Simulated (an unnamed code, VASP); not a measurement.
## RbBr: VASP beside the unnamed code

One calculation is typed for both programs; each brings its own data sets and cutoff. How far apart do they land?

Calculated with the unnamed code; plane waves, with VASP 6.6.1 beside it; elastic constants at LDA.

The database entry behind the starting cell differs from later determinations by our own check (0.1 to 0.3 % short, probably kX units), so it need not match the best structure at ambient conditions.

### 1. Starting point

The structure is cubic, space group Fm-3m (No. 225). Conventional cell: a = 6.675 Å, b = 6.675 Å, c = 6.675 Å, α = 90.00°, β = 90.00°, γ = 90.00°. Nearest to Rb lie 6 Br at 3.34 Å. Br has 6 Rb at 3.34 Å nearest. Farther neighbours and most contacts between anions are not listed.

### 2. VASP: elastic constants, LDA

Elastic constants are differences of stresses under small strains, so they test the stress and the mesh.

Lines of VASP's logs that name or quote its potential files are left out.

INCAR

```
SYSTEM = RbBr
PREC = Accurate
ENCUT = 700
EDIFF = 1E-08
NELM = 100
ISMEAR = 0
SIGMA = 0.03
LREAL = .FALSE.
ALGO = Normal
GGA = CA
NBANDS = 14
LORBIT = 11
LWAVE = .FALSE.
LCHARG = .FALSE.
KPAR = 4
IBRION = 6
NFREE = 2
POTIM = 0.015
ISIF = 3
NSW = 1
```

POSCAR

```
RbBr
1.0
    0.0000000000      3.3372603100      3.3372603100
    3.3372603100      0.0000000000      3.3372603100
    3.3372603100      3.3372603100      0.0000000000
Rb Br
1 1
Direct
    0.0000000000      0.0000000000      0.0000000000
    0.5000000000      0.5000000000      0.5000000000
```

KPOINTS

```
Automatic mesh
0
Gamma
6 6 6
0 0 0
```

PAW data sets: Rb_sv and Br (LDA family, release 64).

The run is started by

```
mpirun -np 4 vasp_std
```

Numbers of over 12 decimals in the logs are rounded to 6 here.

The log of the run:

```text
[banner, memory and clock lines left out]
running    4 mpi-ranks, on    1 nodes
 distrk:  each k-point on    1 cores,    4 groups
 distr:  one band on    1 cores,    1 groups

 POSCAR found type information on POSCAR RbBr
 POSCAR found :  2 types and       2 ions
 LDA part: xc-table for (Slater(with rela. corr.)+CA(PZ))
 , standard interpolation
 POSCAR, INCAR and KPOINTS ok, starting setup
 FFT: planning ... GRIDC
 FFT: planning ... GRID_SOFT
 FFT: planning ... GRID
 WAVECAR not read
 entering main loop
       N       E                     dE             d eps       ncg     rms          rms(c)
DAV:   1     0.914134166384E+02    0.91413E+02   -0.77905E+03   448   0.123E+03
DAV:   2    -0.294178345233E+00   -0.91708E+02   -0.82580E+02   616   0.186E+02
DAV:   3    -0.672750419617E+01   -0.64333E+01   -0.63886E+01   574   0.514E+01
DAV:   4    -0.693633365333E+01   -0.20883E+00   -0.20874E+00   666   0.800E+00
DAV:   5    -0.693801391967E+01   -0.16803E-02   -0.16802E-02   582   0.787E-01    0.345E+00
DAV:   6    -0.674496661817E+01    0.19305E+00   -0.24926E-01   520   0.240E+00    0.233E+00
DAV:   7    -0.671814903858E+01    0.26818E-01   -0.91525E-02   568   0.155E+00    0.103E+00
DAV:   8    -0.671874189972E+01   -0.59286E-03   -0.72245E-03   504   0.489E-01    0.747E-02
DAV:   9    -0.671881944368E+01   -0.77544E-04   -0.33253E-04   622   0.945E-02    0.497E-02
DAV:  10    -0.671887126840E+01   -0.51825E-04   -0.57307E-05   484   0.462E-02    0.803E-03
DAV:  11    -0.671887190228E+01   -0.63389E-06   -0.91694E-06   544   0.157E-02    0.399E-03
DAV:  12    -0.671887188086E+01    0.21424E-07   -0.19787E-06   508   0.792E-03    0.156E-03
DAV:  13    -0.671887186706E+01    0.13803E-07   -0.54944E-08   608   0.165E-03    0.626E-04
DAV:  14    -0.671887185725E+01    0.98046E-08   -0.43296E-08   526   0.119E-03
   1 F= -.67188719E+01 E0= -.67188719E+01  d E =-.624891E-25
[... from here on, the cycles between the ionic steps are left out ...]
   2 F= -.67166660E+01 E0= -.67166660E+01  d E =-.309424E-18
   3 F= -.67162379E+01 E0= -.67162379E+01  d E =-.707032E-20
   9 F= -.67186749E+01 E0= -.67186749E+01  d E =-.456219E-23
  10 F= -.67186749E+01 E0= -.67186749E+01  d E =-.459470E-23
  11 F= -.67186749E+01 E0= -.67186749E+01  d E =-.463954E-23
  12 F= -.67186749E+01 E0= -.67186749E+01  d E =-.460333E-23
  13 F= -.67186749E+01 E0= -.67186749E+01  d E =-.459763E-23
  14 F= -.67187023E+01 E0= -.67187023E+01  d E =-.631899E-25
  15 F= -.67187024E+01 E0= -.67187024E+01  d E =-.624555E-25
  16 F= -.67187031E+01 E0= -.67187031E+01  d E =-.632269E-25
 Finite differences progress:
  Degree of freedom:   8/  8
  Displacement:        1/  2
  Total:              15/ 16
 bond charge predicted
       N       E                     dE             d eps       ncg     rms          rms(c)
DAV:   1    -0.671645022817E+01    0.22528E-02   -0.95395E-01   846   0.422E+00    0.272E-01
DAV:   2    -0.671879742202E+01   -0.23472E-02   -0.25591E-02   990   0.787E-01    0.975E-02
DAV:   3    -0.671873681119E+01    0.60611E-04   -0.22868E-04  1162   0.848E-02    0.674E-02
DAV:   4    -0.671870170029E+01    0.35111E-04   -0.15818E-04  1020   0.665E-02    0.210E-02
DAV:   5    -0.671870316951E+01   -0.14692E-05   -0.22190E-05   930   0.243E-02    0.469E-03
DAV:   6    -0.671870315850E+01    0.11011E-07   -0.91072E-07  1068   0.570E-03    0.281E-03
DAV:   7    -0.671870306435E+01    0.94143E-07   -0.29598E-07   966   0.311E-03    0.150E-03
DAV:   8    -0.671870307205E+01   -0.77002E-08   -0.49691E-08  1002   0.109E-03
  17 F= -.67187031E+01 E0= -.67187031E+01  d E =-.629341E-25
 Finite differences progress:
  Degree of freedom:   8/  8
  Displacement:        2/  2
  Total:              16/ 16
```

Hardware: 4 MPI ranks of Intel Xeon Platinum 8488C (Sapphire Rapids), shared host.

Parts of OUTCAR (step 2):

```text
ion  position               nearest neighbor table
   1  0.000  0.000  0.000-   2 3.34   2 3.34   2 3.34   2 3.34   2 3.34   2 3.34
   2  0.500  0.500  0.500-   1 3.34   1 3.34   1 3.34   1 3.34   1 3.34   1 3.34

  LATTYP: Found a face centered cubic cell.
 ALAT       =     6.6745206200

 Subroutine GETGRP returns: Found 48 space group operations
 (whereof 48 operations were pure point group operations)

The static configuration has the point symmetry O_h .

 Found     16 irreducible k-points:

   k-points           NKPTS =     16   k-points in BZ     NKDIM =     16   number of bands    NBANDS=     14

   dimension x,y,z NGX =    42 NGY =   42 NGZ =   42
   dimension x,y,z NGXF=    84 NGYF=   84 NGZF=   84

   ENCUT  =  700.0 eV  51.45 Ry    7.17 a.u.  10.18 10.18 10.18*2*pi/ulx,y,z

   NELECT =      16.0000    total number of electrons

 k-points in reciprocal lattice and weights: Automatic mesh
   0.00000000  0.00000000  0.00000000       0.005
   0.16666667  0.00000000  0.00000000       0.037
   0.33333333  0.00000000  0.00000000       0.037
   0.50000000  0.00000000  0.00000000       0.019
   0.16666667  0.16666667  0.00000000       0.028
   0.33333333  0.16666667  0.00000000       0.111
   0.50000000  0.16666667  0.00000000       0.111
  -0.33333333  0.16666667  0.00000000       0.111
  -0.16666667  0.16666667  0.00000000       0.056
[...]
-0.33333333  0.33333333  0.16666667       0.111
  -0.33333333  0.50000000  0.16666667       0.056

 average (electrostatic) potential at core
       1 -36.9759       2 -70.6053

 E-fermi :  -1.4140

 k-point     1 :       0.0000    0.0000    0.0000
  band No.  band energies     occupation
    ...
      4      -9.8974      2.00000
      5      -9.8974      2.00000
      6      -1.6255      2.00000
      7      -1.6255      2.00000
      8      -1.6254      2.00000
      9       2.5346      0.00000
     10       5.4068      0.00000
     11       5.4069      0.00000
     12       5.4069      0.00000
     13       6.4165      0.00000
    ...

 k-point     2 :       0.1667    0.0000    0.0000
  band No.  band energies     occupation
    ...
      4      -9.8997      2.00000
      5      -9.8799      2.00000
      6      -2.0089      2.00000
      7      -1.7494      2.00000
      8      -1.7493      2.00000
      9       3.2571      0.00000
     10       5.2626      0.00000
     11       5.7660      0.00000
     12       5.7660      0.00000
     13       6.8855      0.00000
    ...

 k-point     3 :       0.3333    0.0000    0.0000
  band No.  band energies     occupation
    ...
      4      -9.9044      2.00000
      5      -9.8453      2.00000
      6      -2.5937      2.00000
      7      -1.9772      2.00000
      8      -1.9771      2.00000
      9       4.5356      0.00000
     10       5.5313      0.00000
     11       6.7685      0.00000
     12       6.7685      0.00000
     13       8.0387      0.00000
    ...

  Total        0.0047304      0.0020338      0.0020338      0.0000000      0.0000000     -0.0000000
  in kB        0.1019547      0.0438354      0.0438354      0.0000000      0.0000000     -0.0000000
  external PRESSURE =       0.0632085 kB  Pullay stress =       0.0000000 kB

  energy-cutoff  :      700.00
  volume of cell :       74.34
      direct lattice vectors                 reciprocal lattice vectors
     0.000000000  3.337260310  3.337260310    -0.149823494  0.149823494  0.149823494
     3.337260310  0.000000000  3.337260310     0.149823494 -0.149823494  0.149823494
     3.337260310  3.337260310  0.000000000     0.149823494  0.149823494 -0.149823494

 POSITION                                       TOTAL-FORCE (eV/Angst)
 -----------------------------------------------------------------------------------
      0.00000      0.00000      0.00000        -0.022567      0.000000      0.000000
      3.32226      3.33726      3.33726         0.022567      0.000000      0.000000
 -----------------------------------------------------------------------------------
    total drift:                               -0.000068      0.000000      0.000000

  FREE ENERGIE OF THE ION-ELECTRON SYSTEM (eV)
  ---------------------------------------------------
  free  energy   TOTEN  =        -6.7187030721 eV

  energy  without entropy=       -6.7187030721  energy(sigma->0) =       -6.71870307

  SYMMETRIZED ELASTIC MODULI (kBar)
 Direction    XX          YY          ZZ          XY          YZ          ZX
 --------------------------------------------------------------------------------
 XX         464.4071     45.5843     45.5843     -0.0000     -0.0000     -0.0000
 YY          45.5843    464.4071     45.5843      0.0000      0.0000      0.0000
 ZZ          45.5843     45.5843    464.4071     -0.0000      0.0000     -0.0000
 XY          -0.0000      0.0000     -0.0000     38.3572      0.0000      0.0000
 YZ          -0.0000      0.0000      0.0000      0.0000     38.3572      0.0000
 ZX          -0.0000      0.0000     -0.0000      0.0000      0.0000     38.3572
 --------------------------------------------------------------------------------

 Eigenvectors and eigenvalues of the dynamical matrix
 ----------------------------------------------------

   1 f  =    2.985513 THz    18.758533 2PiTHz   99.586001 cm-1    12.347085 meV
             X         Y         Z           dx          dy          dz
      0.000000  0.000000  0.000000     0.000000    0.695567    0.000000
      3.337260  3.337260  3.337260     0.000000   -0.718461    0.000000

   2 f  =    2.985513 THz    18.758533 2PiTHz   99.586001 cm-1    12.347085 meV
             X         Y         Z           dx          dy          dz
      0.000000  0.000000  0.000000    -0.695567    0.000000    0.000000
      3.337260  3.337260  3.337260     0.718461    0.000000    0.000000

   3 f  =    2.985513 THz    18.758533 2PiTHz   99.586001 cm-1    12.347085 meV
             X         Y         Z           dx          dy          dz
      0.000000  0.000000  0.000000     0.000000    0.000000   -0.695567
      3.337260  3.337260  3.337260     0.000000    0.000000    0.718461

   4 f/i=    0.001902 THz     0.011952 2PiTHz    0.063449 cm-1     0.007867 meV
             X         Y         Z           dx          dy          dz
      0.000000  0.000000  0.000000     0.718461    0.000000    0.000000
      3.337260  3.337260  3.337260     0.695567    0.000000    0.000000

   5 f/i=    0.001902 THz     0.011952 2PiTHz    0.063449 cm-1     0.007867 meV
             X         Y         Z           dx          dy          dz
      0.000000  0.000000  0.000000     0.000000   -0.718461    0.000000
      3.337260  3.337260  3.337260     0.000000   -0.695567    0.000000

   6 f/i=    0.001902 THz     0.011952 2PiTHz    0.063449 cm-1     0.007867 meV
             X         Y         Z           dx          dy          dz
      0.000000  0.000000  0.000000     0.000000    0.000000    0.718461
      3.337260  3.337260  3.337260     0.000000    0.000000    0.695567

 ELASTIC MODULI CONTR FROM IONIC RELAXATION (kBar)
 Direction    XX          YY          ZZ          XY          YZ          ZX
 --------------------------------------------------------------------------------
 XX           0.0000      0.0000      0.0000      0.0000      0.0000      0.0000
 YY           0.0000      0.0000      0.0000      0.0000      0.0000      0.0000
 ZZ           0.0000      0.0000      0.0000      0.0000      0.0000      0.0000
 XY           0.0000      0.0000      0.0000      0.0000      0.0000      0.0000
 YZ           0.0000      0.0000      0.0000      0.0000      0.0000      0.0000
 ZX           0.0000      0.0000      0.0000      0.0000      0.0000      0.0000
 --------------------------------------------------------------------------------

 TOTAL ELASTIC MODULI (kBar)
 Direction    XX          YY          ZZ          XY          YZ          ZX
 --------------------------------------------------------------------------------
 XX         464.4071     45.5843     45.5843     -0.0000     -0.0000     -0.0000
 YY          45.5843    464.4071     45.5843      0.0000      0.0000      0.0000
 ZZ          45.5843     45.5843    464.4071     -0.0000      0.0000     -0.0000
 XY          -0.0000      0.0000     -0.0000     38.3572      0.0000      0.0000
 YZ          -0.0000      0.0000      0.0000      0.0000     38.3572      0.0000
 ZX          -0.0000      0.0000     -0.0000      0.0000      0.0000     38.3572
 --------------------------------------------------------------------------------

 total charge
# of ion       s       p       d       tot
------------------------------------------
    1        1.942   5.334   0.030   7.306
    2        1.602   3.287   0.002   4.891
--------------------------------------------------
tot          3.544   8.621   0.032  12.197

[... 3 further parts left out ...]
```

CONTCAR:

```
RbBr
   1.00000000000000
     0.0000000000000000    3.3372603100000000    3.3372603100000000
     3.3372603100000000    0.0000000000000000    3.3372603100000000
     3.3372603100000000    3.3372603100000000    0.0000000000000000
  Rb              Br
     1     1
Direct
     0.0000000000000000    0.0000000000000000    0.0000000000000000
     0.5022473524098574    0.4977526475901425    0.4977526475901425
```

[end of part 1 of 2]

[Lines on the potential files, build, host, timing and source positions are cut from VASP's logs without a mark.]

[Logs are printed without paths, hosts, clocks, repeated set-up lines and the standing remarks that a program may print on its own settings, such as how far it seeks lower states.]

[Hosts, paths, dates, database ids (printed as entryN), source tags and the programs' standing remarks are cut or masked in the printed files.]
